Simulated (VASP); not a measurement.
# B2O: interstitial H from one void to a neighbouring one, part 3 of 5

How hard is this move in B2O: interstitial H from one void to a neighbouring one? Both ends are relaxed first, then a band of images between them. The start is a cell from a database of measured crystal structures.

VASP 6.6.1, plane waves and PAW; the level of theory is named at each step.

So far. Step 2 (Relax the host): The run ended after 32 ionic steps, 1.789 eV below its first step, once forces and stress met EDIFFG = -0.02. Step 2 (Relax the host): An edge changed by 24 % against the database cell. In a metal the coarse mesh may share the blame.

### Step 4. Going on with the relaxation

Level of this step: PBEsol; plane waves and PAW (O, B, H) (VASP).

The relaxation goes on from where it stopped.

INCAR

```
SYSTEM = B16HO8
PREC = Normal
ENCUT = 400
EDIFF = 1E-05
NELM = 120
ISMEAR = 1
SIGMA = 0.15
LREAL = Auto
ALGO = Fast
GGA = PS
NBANDS = 66
LORBIT = 11
LWAVE = .FALSE.
LCHARG = .FALSE.
KPAR = 3
LASPH = .TRUE.
IBRION = 2
NSW = 60
ISIF = 2
EDIFFG = -0.05
POTIM = 0.25
MAXMIX = 40
ISYM = 0
```

POSCAR

```
B16HO8
1.0
    5.1131979534      0.0000000000      0.0000000000
   -2.5565989766      4.4281593222      0.0000000000
    0.0000000000      0.0000000000      8.7113320315
O B H
8 16 1
Direct
    0.1623984274      0.3352737943      0.6610122935
    0.1654325925      0.8361245666      0.6583501633
    0.6634394156      0.3325299836      0.6615142174
    0.6657520338      0.8394577396      0.6625781207
    0.3301626338      0.1708990194      0.3428388395
    0.3259106960      0.6626277867      0.3418922204
    0.8162438700      0.1651051844      0.3271175327
    0.8325653058      0.6668757005      0.3383430783
    0.0076312671      0.2682740872      0.0029233899
    0.4087790240      0.9607935300      0.0522441865
    0.7104006877      0.3013108746      0.9873972480
    0.7078043957      0.9128103319      0.9965525678
    0.3398227338      0.2645383833      0.9865531861
    0.3499778372      0.5929965815      0.0032536704
    0.7455057526      0.1365372387      0.1470888549
    0.6615870057      0.5804995202      0.9786704681
    0.9960073124      0.0056948989      0.5986112766
    0.9943223045      0.4971516772      0.5998072755
    0.5022919682      0.0036018481      0.6003803347
    0.4980366374      0.5038097244      0.6009008946
    0.0008519043      0.9959254362      0.4008595462
    0.9981197838      0.5123393275      0.4009487561
    0.4876491781      0.9977130779      0.4012922534
    0.4964631480      0.5003891960      0.4039923828
    0.1227366003      0.9559797167      0.0079032323
```

KPOINTS

```
Automatic mesh
0
Gamma
4 4 2
0 0 0
```

PAW data sets: O, B and H (PBE family, release 64).

Run with:

```
> mpirun -np 3 vasp_std
```

What it wrote:

```text
[... set-up lines as in an earlier step ...]
 entering main loop
       N       E                     dE             d eps       ncg     rms          rms(c)
DAV:   1     0.354519757460E+03    0.35452E+03   -0.42726E+04  2640   0.112E+03
DAV:   2    -0.159579827948E+03   -0.51410E+03   -0.48907E+03  3212   0.269E+02
DAV:   3    -0.188931876451E+03   -0.29352E+02   -0.29006E+02  3240   0.647E+01
DAV:   4    -0.189401938212E+03   -0.47006E+00   -0.46854E+00  3296   0.829E+00
DAV:   5    -0.189411712151E+03   -0.97739E-02   -0.97644E-02  3208   0.111E+00    0.186E+01
RMM:   6    -0.179317395271E+03    0.10094E+02   -0.15843E+01  2640   0.127E+01    0.937E+00
RMM:   7    -0.176925018140E+03    0.23924E+01   -0.71697E+00  2640   0.740E+00    0.375E+00
RMM:   8    -0.176645436922E+03    0.27958E+00   -0.11584E+00  2640   0.289E+00    0.941E-01
RMM:   9    -0.176632265868E+03    0.13171E-01   -0.16176E-01  2682   0.117E+00    0.353E-01
RMM:  10    -0.176630445673E+03    0.18202E-02   -0.30745E-02  2669   0.511E-01    0.169E-01
RMM:  11    -0.176630750796E+03   -0.30512E-03   -0.10745E-02  2778   0.256E-01    0.808E-02
RMM:  12    -0.176630834021E+03   -0.83225E-04   -0.19036E-03  2741   0.113E-01    0.334E-02
RMM:  13    -0.176630849474E+03   -0.15452E-04   -0.42776E-04  2754   0.529E-02    0.138E-02
RMM:  14    -0.176630858715E+03   -0.92416E-05   -0.10328E-04  2598   0.275E-02    0.790E-03
RMM:  15    -0.176630858754E+03   -0.39160E-07   -0.21162E-05  1804   0.124E-02
   1 F= -.17663086E+03 E0= -.17663006E+03  d E =-.176631E+03
 curvature:   0.00 expect dE= 0.000E+00 dE for cont linesearch  0.000E+00
 trial: gam= 0.00000 g(F)=  0.178E+00 g(S)=  0.000E+00 ort = 0.000E+00 (trialstep = 0.100E+01)
 search vector abs. value=  0.178E+00
 bond charge predicted
       N       E                     dE             d eps       ncg     rms          rms(c)
DAV:   1    -0.176759203171E+03   -0.12834E+00   -0.64508E+00  3112   0.109E+01    0.631E-01
RMM:   2    -0.176767710437E+03   -0.85073E-02   -0.18510E-01  2641   0.166E+00    0.488E-01
RMM:   3    -0.176762997361E+03    0.47131E-02   -0.34006E-02  2653   0.684E-01    0.145E-01
RMM:   4    -0.176763358701E+03   -0.36134E-03   -0.75082E-03  2674   0.297E-01    0.102E-01
RMM:   5    -0.176763183826E+03    0.17487E-03   -0.15981E-03  2689   0.142E-01    0.267E-02
RMM:   6    -0.176763181483E+03    0.23437E-05   -0.24398E-04  2708   0.466E-02    0.127E-02
RMM:   7    -0.176763181616E+03   -0.13300E-06   -0.52131E-05  2217   0.228E-02
   2 F= -.17676318E+03 E0= -.17676322E+03  d E =-.132323E+00
[... from here on, the cycles between the ionic steps are left out ...]
   3 F= -.17680393E+03 E0= -.17680501E+03  d E =-.173074E+00
   4 F= -.17689159E+03 E0= -.17689271E+03  d E =-.876548E-01
   5 F= -.17695831E+03 E0= -.17695894E+03  d E =-.154375E+00
   6 F= -.17707678E+03 E0= -.17707731E+03  d E =-.118471E+00
   7 F= -.17718569E+03 E0= -.17718593E+03  d E =-.227385E+00
   8 F= -.17726591E+03 E0= -.17726606E+03  d E =-.802125E-01
   9 F= -.17727855E+03 E0= -.17727867E+03  d E =-.928619E-01
  10 F= -.17735159E+03 E0= -.17735163E+03  d E =-.730381E-01
  11 F= -.17739856E+03 E0= -.17739893E+03  d E =-.120002E+00
  12 F= -.17746142E+03 E0= -.17746247E+03  d E =-.628637E-01
  13 F= -.17756118E+03 E0= -.17756168E+03  d E =-.162626E+00
  14 F= -.17764113E+03 E0= -.17764076E+03  d E =-.799433E-01
  15 F= -.17775324E+03 E0= -.17775276E+03  d E =-.192058E+00
  16 F= -.17782898E+03 E0= -.17782884E+03  d E =-.757427E-01
  17 F= -.17787148E+03 E0= -.17787150E+03  d E =-.118244E+00
  18 F= -.17792350E+03 E0= -.17792324E+03  d E =-.520170E-01
  19 F= -.17795266E+03 E0= -.17795188E+03  d E =-.811758E-01
  20 F= -.17799949E+03 E0= -.17799855E+03  d E =-.468285E-01
  21 F= -.17801471E+03 E0= -.17801365E+03  d E =-.620534E-01
  22 F= -.17802928E+03 E0= -.17802786E+03  d E =-.145641E-01
  23 F= -.17802976E+03 E0= -.17802828E+03  d E =-.150446E-01
  24 F= -.17803508E+03 E0= -.17803344E+03  d E =-.532662E-02
  25 F= -.17803509E+03 E0= -.17803345E+03  d E =-.533084E-02
  26 F= -.17803804E+03 E0= -.17803635E+03  d E =-.295118E-02
  27 F= -.17803821E+03 E0= -.17803651E+03  d E =-.312134E-02
  28 F= -.17804095E+03 E0= -.17803917E+03  d E =-.274154E-02
  29 F= -.17804179E+03 E0= -.17803996E+03  d E =-.358154E-02
  30 F= -.17804408E+03 E0= -.17804221E+03  d E =-.228953E-02
  31 F= -.17804472E+03 E0= -.17804283E+03  d E =-.293138E-02
  32 F= -.17804634E+03 E0= -.17804444E+03  d E =-.161511E-02
  33 F= -.17804710E+03 E0= -.17804520E+03  d E =-.237553E-02
  34 F= -.17804722E+03 E0= -.17804532E+03  d E =-.249688E-02
  35 F= -.17804901E+03 E0= -.17804714E+03  d E =-.178833E-02
  36 F= -.17804934E+03 E0= -.17804748E+03  d E =-.211717E-02
  37 F= -.17805135E+03 E0= -.17804952E+03  d E =-.201377E-02
  38 F= -.17805185E+03 E0= -.17805003E+03  d E =-.250815E-02
  39 F= -.17805366E+03 E0= -.17805187E+03  d E =-.181132E-02
  40 F= -.17805414E+03 E0= -.17805238E+03  d E =-.229193E-02
  41 F= -.17805420E+03 E0= -.17805245E+03  d E =-.235604E-02
  42 F= -.17805543E+03 E0= -.17805372E+03  d E =-.123343E-02
  43 F= -.17805721E+03 E0= -.17805562E+03  d E =-.300775E-02
  44 F= -.17805924E+03 E0= -.17805762E+03  d E =-.202622E-02
  45 F= -.17805981E+03 E0= -.17805819E+03  d E =-.260104E-02
  46 F= -.17805955E+03 E0= -.17805790E+03  d E =-.234232E-02
  47 F= -.17805992E+03 E0= -.17805829E+03  d E =-.271542E-02
  48 F= -.17806129E+03 E0= -.17805958E+03  d E =-.136239E-02
  49 F= -.17806163E+03 E0= -.17805988E+03  d E =-.170818E-02
  50 F= -.17806278E+03 E0= -.17806089E+03  d E =-.114385E-02
  51 F= -.17806280E+03 E0= -.17806090E+03  d E =-.116646E-02
  52 F= -.17806348E+03 E0= -.17806150E+03  d E =-.684985E-03
  53 F= -.17806351E+03 E0= -.17806152E+03  d E =-.713196E-03
  54 F= -.17806351E+03 E0= -.17806150E+03  d E =-.715096E-03
 curvature:  -8.15 expect dE=-0.505E-02 dE for cont linesearch -0.283E-04
 trial: gam= 1.02779 g(F)=  0.620E-03 g(S)=  0.000E+00 ort =-0.116E-03 (trialstep = 0.133E+01)
 search vector abs. value=  0.450E-02
 bond charge predicted
       N       E                     dE             d eps       ncg     rms          rms(c)
DAV:   1    -0.178063742590E+03   -0.23107E-03   -0.24823E-01  2640   0.216E+00    0.976E-02
RMM:   2    -0.178063871201E+03   -0.12861E-03   -0.32624E-03  2640   0.238E-01    0.394E-02
RMM:   3    -0.178063883455E+03   -0.12254E-04   -0.34027E-04  2643   0.734E-02    0.272E-02
RMM:   4    -0.178063874277E+03    0.91785E-05   -0.74403E-05  2418   0.290E-02
  55 F= -.17806387E+03 E0= -.17806183E+03  d E =-.359957E-03
 trial-energy change:   -0.000360  1 .order   -0.000328   -0.000663    0.000006
 step:   1.3136(harm=  1.3136)  dis= 0.00448  next Energy=  -178.063843 (dE=-0.328E-03)
 reached required accuracy - stopping structural energy minimisation
```

Wall time 18 min (3 MPI ranks of AMD EPYC 7R43, shared host); peak memory 0.8 GiB.

From OUTCAR (step 4):

```text
 Found     20 irreducible k-points:

   NELECT =      97.0000    total number of electrons

 E-fermi :   6.2462

 k-point     1 :       0.0000    0.0000    0.0000
  band No.  band energies     occupation
    ...
     44       2.7156      2.00000
     45       3.1175      2.00000
     46       4.0021      2.00000
     47       4.3785      2.00000
     48       5.9615      2.02191
     49       6.9056     -0.00000
     50       7.2072     -0.00000
     51       7.3679     -0.00000
     52       7.8774     -0.00000
     53       8.1241     -0.00000
    ...

 k-point     2 :       0.2500   -0.0000    0.0000
  band No.  band energies     occupation
    ...
     45       3.1284      2.00000
     46       3.4782      2.00000
     47       4.0714      2.00000
     48       5.4550      2.00000
     49       6.1764      1.70069
     50       7.2545     -0.00000
     51       7.9031     -0.00000
     52       8.1653     -0.00000
     53       8.5112     -0.00000
     54       9.1834     -0.00000
    ...

  Total      -23.0295010    -21.5645337      4.4195639     -1.1783555      0.0691041      0.0066397
  in kB     -187.0659303   -175.1661733     35.8995980     -9.5716430      0.5613241      0.0539338
  external PRESSURE =    -108.7775019 kB  Pullay stress =       0.0000000 kB

 POSITION                                       TOTAL-FORCE (eV/Angst)
 -----------------------------------------------------------------------------------
     -0.15164      1.44701      5.72453        -0.000524     -0.001374     -0.006734
     -1.42876      3.66196      5.72157         0.002041     -0.002423      0.003921
      2.41391      1.44046      5.72484        -0.013010      0.004608      0.010769
      1.12620      3.67108      5.72556        -0.009220      0.000056      0.007292
      1.12407      0.71333      2.95226        -0.018429     -0.007395      0.017721
     -0.14892      2.91850      2.95202        -0.012056     -0.008281      0.001801
      3.67990      0.70805      2.83790        -0.002164      0.001880      0.008583
      2.41978      2.93194      2.92803        -0.014405     -0.006407      0.012623
     -0.44766      1.28495      0.06239         0.001990     -0.018282      0.011412
     -0.25800      4.34008      0.38091         0.021463      0.011418      0.010399
      2.99211      1.51791      8.68747         0.013349     -0.006089      0.016132
      1.48842      4.14098      8.69357        -0.031508     -0.004096     -0.022353
      1.24867      1.31390      8.49065         0.003078      0.000387     -0.030040
      0.42862      2.73517      8.49130         0.034394      0.007061     -0.028253
      3.63767      0.68714      1.23970         0.001212     -0.004531      0.010735
      2.02310      2.70626      8.27142        -0.016584      0.002727      0.008656
      2.39493      4.40701      5.20228         0.000396      0.007400      0.006720
      3.68490      2.17254      5.20219         0.009981     -0.003086     -0.005968
     -0.13944      4.40557      5.19912        -0.004227     -0.000149     -0.039293
      1.13194      2.18793      5.21235         0.001270     -0.001049      0.008059
      2.44271      4.38017      3.47096        -0.006470     -0.000942     -0.021526
      3.68549      2.22700      3.47003        -0.007653     -0.006674      0.009685
     -0.18408      4.37967      3.47005         0.015248      0.020831      0.014691
      1.13107      2.18786      3.49160         0.013884      0.001808     -0.001547
     -1.10898      3.85264      1.06479         0.017945      0.012604     -0.003484
 -----------------------------------------------------------------------------------
    total drift:                                0.009520      0.007926     -0.015567

  FREE ENERGIE OF THE ION-ELECTRON SYSTEM (eV)
  ---------------------------------------------------
  free  energy   TOTEN  =      -178.0638742768 eV

  energy  without entropy=     -178.0577477020  energy(sigma->0) =     -178.06183209

 total charge
# of ion       s       p       d       tot
------------------------------------------
    1        1.569   3.587   0.000   5.156
    2        1.569   3.568   0.000   5.137
    3        1.570   3.590   0.000   5.160
    4        1.570   3.590   0.000   5.160
    5        1.569   3.596   0.000   5.165
    6        1.569   3.596   0.000   5.165
    7        1.577   3.554   0.000   5.130
    8        1.569   3.585   0.000   5.154
    9        0.700   1.382   0.000   2.082
   10        0.674   1.362   0.000   2.037
   11        0.713   1.344   0.000   2.057
   12        0.713   1.340   0.000   2.054
   13        0.700   1.300   0.000   2.000
   14        0.701   1.300   0.000   2.001
   15        0.687   1.393   0.000   2.079
   16        0.751   1.471   0.000   2.222
   17        0.652   1.205   0.000   1.857
   18        0.651   1.205   0.000   1.856
   19        0.653   1.210   0.000   1.864
   20        0.653   1.203   0.000   1.856
   21        0.666   1.187   0.000   1.853
   22        0.665   1.188   0.000   1.853
   23        0.664   1.185   0.000   1.848
   24        0.660   1.189   0.000   1.849
   25        0.592   0.024   0.000   0.615
--------------------------------------------------
tot         24.056  49.153   0.000  73.209

[... 6 parts as in an earlier step ...]

[... 6 further parts left out ...]
```

This run has no spin polarisation. Its electron count is odd, so without a moment it is a metal by construction.

The steps of the relaxation (22 of 55):

| step | energy less that of the first step (eV) | largest force (eV/Å) |
| --- | --- | --- |
| 1 | 0.0000 | 1.4318 |
| 4 | -0.2607 | 1.2258 |
| 6 | -0.4459 | 1.1091 |
| 9 | -0.6477 | 1.0320 |
| 11 | -0.7677 | 0.8083 |
| 14 | -1.0103 | 0.8062 |
| 16 | -1.1981 | 0.9727 |
| 19 | -1.3218 | 0.4598 |
| 22 | -1.3984 | 0.1857 |
| 24 | -1.4042 | 0.1934 |
| 27 | -1.4074 | 0.1629 |
| 29 | -1.4109 | 0.1288 |
| 32 | -1.4155 | 0.0876 |
| 34 | -1.4164 | 0.1041 |
| 37 | -1.4205 | 0.0947 |
| 40 | -1.4233 | 0.1221 |
| 42 | -1.4246 | 0.1067 |
| 45 | -1.4290 | 0.0916 |
| 47 | -1.4291 | 0.1161 |
| 50 | -1.4319 | 0.0630 |
| 52 | -1.4326 | 0.0506 |
| 55 | -1.4330 | 0.0451 |

The atoms that moved most (Å):

| atom | dx | dy | dz | length |
| --- | --- | --- | --- | --- |
| H25 | 0.708 | -0.381 | 0.996 | 1.280 |
| B16 | 0.124 | 0.136 | -0.254 | 0.314 |
| B14 | 0.155 | 0.109 | -0.248 | 0.313 |
| B13 | 0.187 | 0.142 | -0.104 | 0.257 |
| B11 | 0.130 | 0.184 | 0.086 | 0.241 |
| B12 | 0.203 | 0.099 | 0.012 | 0.226 |
| B9 | 0.199 | 0.097 | 0.037 | 0.225 |
| B15 | 0.175 | 0.083 | -0.042 | 0.198 |

Final coordinates:

```xyz
25
Lattice="5.1132 0.0000 0.0000 -2.5566 4.4282 0.0000 0.0000 0.0000 8.7113" Properties=species:S:1:pos:R:3 pbc="T T T"
O    -0.1516    1.4470    5.7245
O    -1.4288    3.6620    5.7216
O     2.4139    1.4405    5.7248
O     1.1262    3.6711    5.7256
O     1.1241    0.7133    2.9523
O    -0.1489    2.9185    2.9520
O     3.6799    0.7081    2.8379
O     2.4198    2.9319    2.9280
B    -0.4477    1.2850    0.0624
B    -0.2580    4.3401    0.3809
B     2.9921    1.5179    8.6875
B     1.4884    4.1410    8.6936
B     1.2487    1.3139    8.4906
B     0.4286    2.7352   -0.2200
B     3.6377    0.6871    1.2397
B     2.0231    2.7063    8.2714
B     4.9515   -0.0211    5.2023
B     3.6849    2.1725    5.2022
B     2.4172   -0.0226    5.1991
B     1.1319    2.1879    5.2123
B    -2.6705    4.3802    3.4710
B     3.6855    2.2270    3.4700
B    -0.1841    4.3797    3.4701
B     1.1311    2.1879    3.4916
H    -1.1090    3.8526    1.0648
```

Numbers from this step:

```
electronic cycles       : 287
electrons               : 97
free energy (TOTEN)     : -178.0639 eV
energy at zero smearing : -178.0618 eV
Fermi energy            : 6.246 eV
```

The run ended after 55 ionic steps, 1.433 eV below its first step, once the forces on the free atoms met EDIFFG = -0.05.

H moved by 1.28 Å, so this state is no longer the site that was set up, and the path will join the minima actually found.

[end of part 3 of 5]

[Lines on the potential files, build, host, timing and source positions are cut from VASP's logs without a mark.]

[Logs are printed without paths, hosts, clocks, repeated set-up lines and the standing remarks that a program may print on its own settings, such as how far it seeks lower states.]

[Hosts, paths, dates, database ids (printed as entryN), source tags and the programs' standing remarks are cut or masked in the printed files.]

[Runs that stopped without an error message from VASP are left out.]
